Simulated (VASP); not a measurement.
# ReOs (P-6m2) in VASP: single point with PBEsol

Aim: the single point of ReOs with PBEsol.

Program: VASP 6.6.1. These are calculated values, not measurements. Logs are shortened: lines on timing, memory, paths and dates and some standing lists are left out, and cuts for length are marked.

## Step 1: The cell of the first run

It takes space group P-6m2 (No. 187, hexagonal). The conventional cell has a = 2.757 Å, b = 2.757 Å, c = 4.382 Å, α = 90.00°, β = 90.00°, γ = 120.00°. Within 3.6 Å of Re (site symmetry -6m2) lie 6 Os at 2.71 Å and 6 Re at 2.76 Å. Os (site symmetry -6m2) has 6 Re at 2.71 Å and 6 Os at 2.76 Å within 3.6 Å.

## Step 2: Single point, PBEsol

INCAR

```
SYSTEM = ReOs
ALGO = Normal ; EDIFF = 1E-6
ENCUT = 600 ; GGA = PS
GGA_COMPAT = .False. ; ISIF = 2
ISMEAR = 0 ; LASPH = .True.
LCHARG = .False. ; LREAL = .False.
LWAVE = .False. ; NBANDS = 14
NELM = 120 ; PREC = Accurate
SIGMA = 0.15
```

KPOINTS

```
k-points
0
Gamma
  21 21 12
  0 0 0
```

POSCAR

```
ReOs
1.0
    2.7573303527      0.0000000000      0.0000000000
   -1.3786651764      2.3879181321      0.0000000000
    0.0000000000      0.0000000000      4.3824281800
Re Os
1 1
Direct
    0.6666666667      0.3333333333      0.5000000000
    0.0000000000      0.0000000000      0.0000000000
```

Potentials or basis: VASP PAW PBE potentials, release 64 (Re, Os).

Command:

```sh
$ cat potpaw_PBE.64/Re/POTCAR potpaw_PBE.64/Os/POTCAR > POTCAR
$ mpirun -np 1 vasp_std > vasp.out
```

OUTCAR:

```text
SYSTEM = ReOs
   EDIFF = 1E-6
   ENCUT = 600
   GGA = PS
   ISIF = 2
   ISMEAR = 0
   LASPH = .True.
   LREAL = .False.
   NELM = 120
   PREC = Accurate

 ion  position               nearest neighbor table
   1  0.667  0.333  0.500-   2 2.71   2 2.71   2 2.71   2 2.71   2 2.71   2 2.71
   2  0.000  0.000  0.000-   1 2.71   1 2.71   1 2.71   1 2.71   1 2.71   1 2.71

  LATTYP: Found a hexagonal cell.
 ALAT       =     2.7573303527
 C/A-ratio  =     1.5893736402

  Lattice vectors:

 A1 = (   2.7573303527,   0.0000000000,   0.0000000000)
 A2 = (  -1.3786651764,   2.3879181321,   0.0000000000)
 A3 = (   0.0000000000,   0.0000000000,   4.3824281800)

Analysis of symmetry for initial positions (statically):
=====================================================================
 Subroutine PRICEL returns:
 Original cell was already a primitive cell.

 Routine SETGRP: Setting up the symmetry group for a
 hexagonal supercell.

 Subroutine GETGRP returns: Found 12 space group operations
 (whereof 12 operations were pure point group operations)
 out of a pool of 24 trial point group operations.

The static configuration has the point symmetry D_3h.

Analysis of symmetry for dynamics (positions and initial velocities):
=====================================================================
 Subroutine PRICEL returns:
 Original cell was already a primitive cell.

 Routine SETGRP: Setting up the symmetry group for a
 hexagonal supercell.

 Subroutine GETGRP returns: Found 12 space group operations
 (whereof 12 operations were pure point group operations)
 out of a pool of 24 trial point group operations.

The dynamic configuration has the point symmetry D_3h.

 Subroutine INISYM returns: Found 12 space group operations
 (whereof 12 operations are pure point group operations),
 and found     1 'primitive' translations

----------------------------------------------------------------------------------------

                                     Primitive cell

  volume of cell :      28.8551

  direct lattice vectors                    reciprocal lattice vectors
     2.757330353  0.000000000  0.000000000     0.362669638  0.209387413  0.000000000
    -1.378665176  2.387918132  0.000000000     0.000000000  0.418774826  0.000000000
     0.000000000  0.000000000  4.382428180     0.000000000  0.000000000  0.228184002

  length of vectors
     2.757330353  2.757330353  4.382428180     0.418774826  0.418774826  0.228184002

  position of ions in fractional coordinates (direct lattice)
     0.666666667  0.333333333  0.500000000
     0.000000000  0.000000000  0.000000000

  ion indices of the primitive-cell ions
   primitive index   ion index
                 1           1
                 2           2

----------------------------------------------------------------------------------------

 KPOINTS: k-points

Automatic generation of k-mesh.
 Grid dimensions read from file:
 generate k-points for:   21   21   12

 Generating k-lattice:

  Cartesian coordinates                     Fractional coordinates (reciprocal lattice)
     0.017269983  0.009970829  0.000000000     0.047619048  0.000000000  0.000000000
     0.000000000  0.019941658  0.000000000     0.000000000  0.047619048  0.000000000
     0.000000000  0.000000000  0.019015333     0.000000000  0.000000000  0.083333333

  Length of vectors
     0.019941658  0.019941658  0.019015333

  Shift w.r.t. Gamma in fractional coordinates (k-lattice)
     0.000000000  0.000000000  0.000000000

 Subroutine IBZKPT returns following result:
 ===========================================

 Found    336 irreducible k-points:

 Following reciprocal coordinates:
            Coordinates               Weight
  0.000000  0.000000  0.000000      1.000000
  0.047619  0.000000  0.000000      6.000000
  0.095238  0.000000  0.000000      6.000000
  0.142857  0.000000  0.000000      6.000000
  0.190476  0.000000  0.000000      6.000000
  0.238095  0.000000  0.000000      6.000000
[... 16 lines left out ...]
  0.142857  0.095238  0.000000     12.000000
  0.190476  0.095238  0.000000     12.000000
 [... further k-points ...]
   k-points           NKPTS =    336   k-points in BZ     NKDIM =    336   number of bands    NBANDS=     14
   number of dos      NEDOS =    301   number of ions     NIONS =      2
   total plane-waves  NPLWV =  20736
   dimension x,y,z NGX =    24 NGY =   24 NGZ =   36
   dimension x,y,z NGXF=    48 NGYF=   48 NGZF=   72
   ions per type =               1   1
   NGX,Y,Z   is equivalent  to a cutoff of  14.47, 14.47, 13.66 a.u.
   NGXF,Y,Z  is equivalent  to a cutoff of  28.94, 28.94, 27.31 a.u.
 SYSTEM =  ReOs
   PREC   = accura    normal or accurate (medium, high low for compatibility)
   ISTART =      0    job   : 0-new  1-cont  2-samecut
   ICHARG =      2    charge: 1-file 2-atom 10-const
   ISPIN  =      1    spin polarized calculation?
   LNONCOLLINEAR =      F non collinear calculations
   LSORBIT =      F    spin-orbit coupling
   LASPH  =      T    aspherical Exc in radial PAW
   ENCUT  =  600.0 eV  44.10 Ry    6.64 a.u.   5.51  5.51  8.75*2*pi/ulx,y,z
   NELM   =    120;   NELMIN=  2; NELMDL= -5     # of ELM steps
   EDIFF  = 0.1E-05   stopping-criterion for ELM
   LREAL  =      F    real-space projection
   EDIFFG = 0.1E-04   stopping-criterion for IOM
   NSW    =      0    number of steps for IOM
   IBRION =     -1    ionic relax: 0-MD 1-quasi-New 2-CG
   NFREE  =      0    steps in history (QN), initial steepest desc. (CG)
   ISIF   =      2    stress and relaxation
   ISYM   =      2    0-nonsym 1-usesym 2-fastsym
   POTIM  = 0.5000    time-step for ionic-motion
   TEBEG  =    0.0;   TEEND  =   0.0 temperature during run
   PSTRESS=    0.0 pullay stress
   NELECT =      15.0000    total number of electrons
   NUPDOWN=      -1.0000    fix difference up-down
   EMIN   =  10.00;   EMAX   =-10.00  energy-range for DOS
   EFERMI =   0.00;   METHOD = LEGACY
   ISMEAR =     0;   SIGMA  =   0.15  broadening in eV -4-tet -1-fermi 0-gaus
   EFERMI_NEDOS =   21; number of points for ismear=-14 and -15
   IALGO  =     38    algorithm
   IMIX   =      4    mixing-type and parameters
     AMIX     =   0.40;   BMIX     =  1.00
     AMIX_MAG =   1.60;   BMIX_MAG =  1.00
  volume/ion in A,a.u.               =      14.43        97.36
  Fermi-wavevector in a.u.,A,eV,Ry     =   1.316328  2.487500 23.575091  1.732720
  Thomas-Fermi vector in A             =   2.446448
   LORBIT       =      0    0 simple, 1 ext, 2 COOP (PROOUT), +10 PAW based schemes
   GGA     = PS    functional components
   LHFCALC =     F    Hartree Fock is set to
   AEXX    =    0.0000 exact exchange contribution
   IVDW    =     0    specifies the selected vdW correction
   LEPSILON=     F    determine dielectric tensor
   LRPA    =     F    only Hartree local field effects (RPA)
 non-spin polarized calculation
 Gauss-broadening in eV      SIGMA  =   0.15
  energy-cutoff  :      600.00
  volume of cell :       28.86
 maximum number of plane-waves:       994
 NGX is ok and might be reduce to    24
   NGX = 11   NGY = 11   NGZ = 17

 number of electron      15.0000000 magnetization

 Free energy of the ion-electron system (eV)
  ---------------------------------------------------
  ext. energy  EPLUGINS =         0.00000000
  ---------------------------------------------------
  free energy    TOTEN  =       -25.78328100 eV

  energy without entropy =      -25.76952409  energy(sigma->0) =      -25.77640254

 E-fermi :   8.3873     XC(G=0): -13.9545

 val. band max:        8.3869014762   @ k =   0.0952   0.0952   0.1667
 cond. band min:       8.3895732219   @ k =   0.4286   0.1429   0.4167
 fundamental gap:      0.0026717457
 Fermi energy:         8.3873401679

 k-point     1 :       0.0000    0.0000    0.0000
  band No.  band energies     occupation
      1      -1.9756      2.00000
      2       1.2385      2.00000
      3       5.9181      2.00000
      4       5.9181      2.00000
      5       6.2933      2.00000
      6       7.1360      2.00000
      7       7.1360      2.00000
      8       7.5885      2.00000
      9       7.5885      2.00000
     10       8.7854      0.00017
     11      11.0326      0.00000
     12      11.0326      0.00000
     13      17.9411      0.00000
     14      22.4955      0.00000

 k-point     2 :       0.0476    0.0000    0.0000
  band No.  band energies     occupation
      1      -1.8836      2.00000
      2       1.3225      2.00000
      3       5.7306      2.00000
      4       5.9970      2.00000
      5       6.4390      2.00000
      6       7.0885      2.00000
      7       7.2166      2.00000
      8       7.4545      2.00000
      9       7.5228      2.00000
     10       8.4380      0.63277
     11      11.0775      0.00000
     12      11.5308      0.00000
     13      17.9367      0.00000
     14      22.6947      0.00000

 k-point     3 :       0.0952    0.0000    0.0000
  band No.  band energies     occupation
      1      -1.6133      2.00000
      2       1.5629      2.00000
      3       5.3962      2.00000
      4       6.2313      2.00000
      5       6.5922      2.00000
      6       6.9564      2.00000
      7       7.0427      2.00000
      8       7.3428      2.00000
      9       7.4564      2.00000
     10       7.9745      1.99990
     11      11.1966      0.00000
     12      12.5479      0.00000
     13      17.9098      0.00000
     14      23.2562      0.00000
[... 324 lines left out ...]
 k-point    23 :       0.1429    0.0952    0.0000
  band No.  band energies     occupation
      1      -0.3782      2.00000
      2       2.5177      2.00000
      3       4.5042      2.00000
      4       5.1847      2.00000
      5       6.2304      2.00000
      6       6.4002      2.00000
      7       7.3887      2.00000
      8       7.5923      2.00000
      9       7.6636      2.00000
     10       8.7792      0.00022
     11      11.4794      0.00000
     12      15.4485      0.00000
     13      17.6406      0.00000
     14      24.4576      0.00000

 k-point    24 :       0.1905    0.0952    0.0000
  band No.  band energies     occupation
      1       0.2593      2.00000
      2       2.8026      2.00000
      3       4.3346      2.00000
      4       4.5109      2.00000
      5       6.1120      2.00000
      6       6.1272      2.00000
      7       7.3829      2.00000
      8       7.9187      1.99999
      9       8.2405      1.83389
     10       9.5116      0.00000
     11      11.5808      0.00000
     12      16.6246      0.00000
     13      17.4742      0.00000
     14      23.1859      0.00000

 [... further k-points ...]

------------------------ aborting loop because EDIFF is reached ----------------------------------------

  FORCE on cell =-STRESS in cart. coord.  units (eV):
  Direction    XX          YY          ZZ          XY          YZ          ZX
  --------------------------------------------------------------------------------------
  -------------------------------------------------------------------------------------
  Total       -1.0870276     -1.0870276     -1.3233524      0.0000000     -0.0000000      0.0000000
  in kB      -60.3570671    -60.3570671    -73.4789690      0.0000000     -0.0000000      0.0000000
  external PRESSURE =     -64.7310344 kB  Pullay stress =       0.0000000 kB

 VOLUME and BASIS-vectors are now :
 -----------------------------------------------------------------------------
  energy-cutoff  :      600.00
  volume of cell :       28.86
      direct lattice vectors                 reciprocal lattice vectors
     2.757330353  0.000000000  0.000000000     0.362669638  0.209387413  0.000000000
    -1.378665176  2.387918132  0.000000000     0.000000000  0.418774826  0.000000000
     0.000000000  0.000000000  4.382428180     0.000000000  0.000000000  0.228184002

 POSITION                                       TOTAL-FORCE (eV/Angst)
 -----------------------------------------------------------------------------------
      1.37867      0.79597      2.19121        -0.000000      0.000000      0.000000
      0.00000      0.00000      0.00000         0.000000     -0.000000      0.000000
 -----------------------------------------------------------------------------------
    total drift:                               -0.000000      0.000000      0.000000

  FREE ENERGIE OF THE ION-ELECTRON SYSTEM (eV)
  ---------------------------------------------------
  free  energy   TOTEN  =       -25.7832809956 eV

  energy  without entropy=      -25.7695240901  energy(sigma->0) =      -25.77640254
```

It took 7.5 min on 1 thread of Intel Xeon 8259CL, shared host; peak memory 0.29 GiB.

Results:

* Free energy: -25.7833 eV
* Pressure: -6.5 GPa
* Band gap on the k mesh: zero (an odd number of electrons rules out a gap without spin polarisation)

Caveat: the cell stands under tension; the PAW data sets were made with another functional, which shifts forces and pressure a little; spin-orbit coupling is left out, which moves the levels of the heavy elements.
